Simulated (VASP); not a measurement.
# Mg3Fe: relaxation of cell and atoms with PBE+U

Crystal: Mg3Fe.

```
Fe Mg
1.0
     2.93339    0.00000    0.00000
     0.00000    4.66957    0.00000
     0.00000    0.00000    5.14882
Fe Mg
1 3
Direct
  0.00000 0.00000 0.15881
  0.00000 0.50000 0.85784
  0.50000 0.50000 0.32017
  0.50000 0.00000 0.66317
```

The cell comes from a database or a generator and needn't be the stable form of this composition.

```
Program                : VASP 6.6.1
Task                   : relaxation of cell and atoms
Functional             : PBE
Potentials or basis    : VASP PAW PBE potentials, release 64 (Fe, Mg)
Cutoff                 : 600 eV
k mesh                 : 7 × 5 × 4
Occupations            : fermi-dirac, width 0.05 eV
Spin                   : collinear spin, ferromagnetic start
Starting moments       : [3.0, 0.0, 0.0, 0.0] μB
Hubbard terms          : Fe d U = 2 eV
Further INCAR settings : ALGO = Normal; EDIFF = 1e-06; IBRION = 2; EDIFFG = -0.01; NSW = 40; ISIF = 3
```

The relaxed volume is 19.46 Å³/atom, the relaxed cell is a = 3.014 Å, b = 4.869 Å, c = 5.303 Å, α = 90.00°, β = 90.00°, γ = 90.00° and the space group after relaxing (to 0.05 Å) is Pmm2 (No. 25). The energy gained by relaxing is 32.6 meV/atom. The ionic steps are 13 and the pressure after relaxing is 0.0 GPa. The largest force after relaxing is 0.009 eV/Å and the band gap on the k mesh is none (metal or under the smearing width). The net moment is 2.84 μB per cell. The site moments are Fe +2.96; Mg +0.00, -0.02 μB. The valence electrons inside the program's atomic spheres are Fe 6.76; Mg 0.38, 0.37.

Forces on the atoms (eV/Å):
```
Fe   0.000  0.000  0.008
Mg   0.000  0.000 -0.009
Mg   0.000  0.000 -0.008
Mg   0.000  0.000  0.009
```

Stress tensor (GPa, compression positive):
```
 0.02  0.00  0.00
 0.00 -0.07  0.00
 0.00  0.00  0.06
```

Step by step:
```
step  energy change (eV)  largest force (eV/Å)  pressure (GPa)  volume (Å³)
   1              0.0000                0.3666            5.44        70.53
   2             -0.1243                0.1636            0.65        76.81
   3             -0.1277                0.1291           -0.14        78.16
   4             -0.1276                0.1332           -0.05        78.00
   5             -0.1291                0.0879           -0.02        77.90
   6             -0.1297                0.0695            0.15        77.60
   7             -0.1302                0.0281            0.12        77.72
   8             -0.1303                0.0222           -0.01        77.93
   9             -0.1303                0.0200           -0.05        77.98
  10             -0.1303                0.0204           -0.07        77.97
  11             -0.1303                0.0214           -0.06        77.95
  12             -0.1304                0.0153           -0.03        77.89
  13             -0.1304                0.0094            0.00        77.83
```

Final structure:
```
Fe Mg
1.0
     3.01443    0.00000    0.00000
     0.00000    4.86855    0.00000
     0.00000    0.00000    5.30334
Fe Mg
1 3
Cartesian
  0.0000 0.0000 0.8647
  0.0000 2.4343 4.5062
  1.5072 2.4343 1.7298
  1.5072 0.0000 3.5060
```

Levels at points of the mesh, in eV from the Fermi level:
Spin up:
| k point | band 7 | band 8 | band 9 | band 10 | band 11 | band 12 |
| --- | --- | --- | --- | --- | --- | --- |
| (0.00, 0.00, 0.00) | -1.87 | -1.43 | -1.30 | 0.32 | 3.46 | 4.44 |
| (0.00, 0.00, 0.50) | -2.93 | -0.01 | 0.37 | 0.57 | 1.54 | 4.56 |
Spin down:
```tsv
k point	band 1	band 2	band 3	band 4	band 5	band 6	band 7	band 8	band 9	band 10
(0.00, 0.00, 0.00)	-7.20	-2.69	-1.93	-1.67	-1.32	-0.27	0.69	1.22	1.88	1.97
(0.00, 0.00, 0.50)	-5.92	-5.81	-1.64	-0.87	-0.81	0.04	0.66	1.87	1.98	2.20
```

Eigenvalues of the final occupation matrices:
```tsv
site	spin	trace	eigenvalues
site 1 d	1	4.53	0.88 0.90 0.91 0.92 0.92
site 1 d	2	1.60	0.06 0.08 0.10 0.62 0.74
```

It took 9.2 min on 1 thread of Intel(R) Xeon(R) Platinum 8375C CPU @ 2.90GHz (Ice Lake), on a shared host, peak memory 0.27 GiB.

Caveat: the U is typed as a test and isn't derived for this compound. The state reached can hang on the start; a lower one may exist.
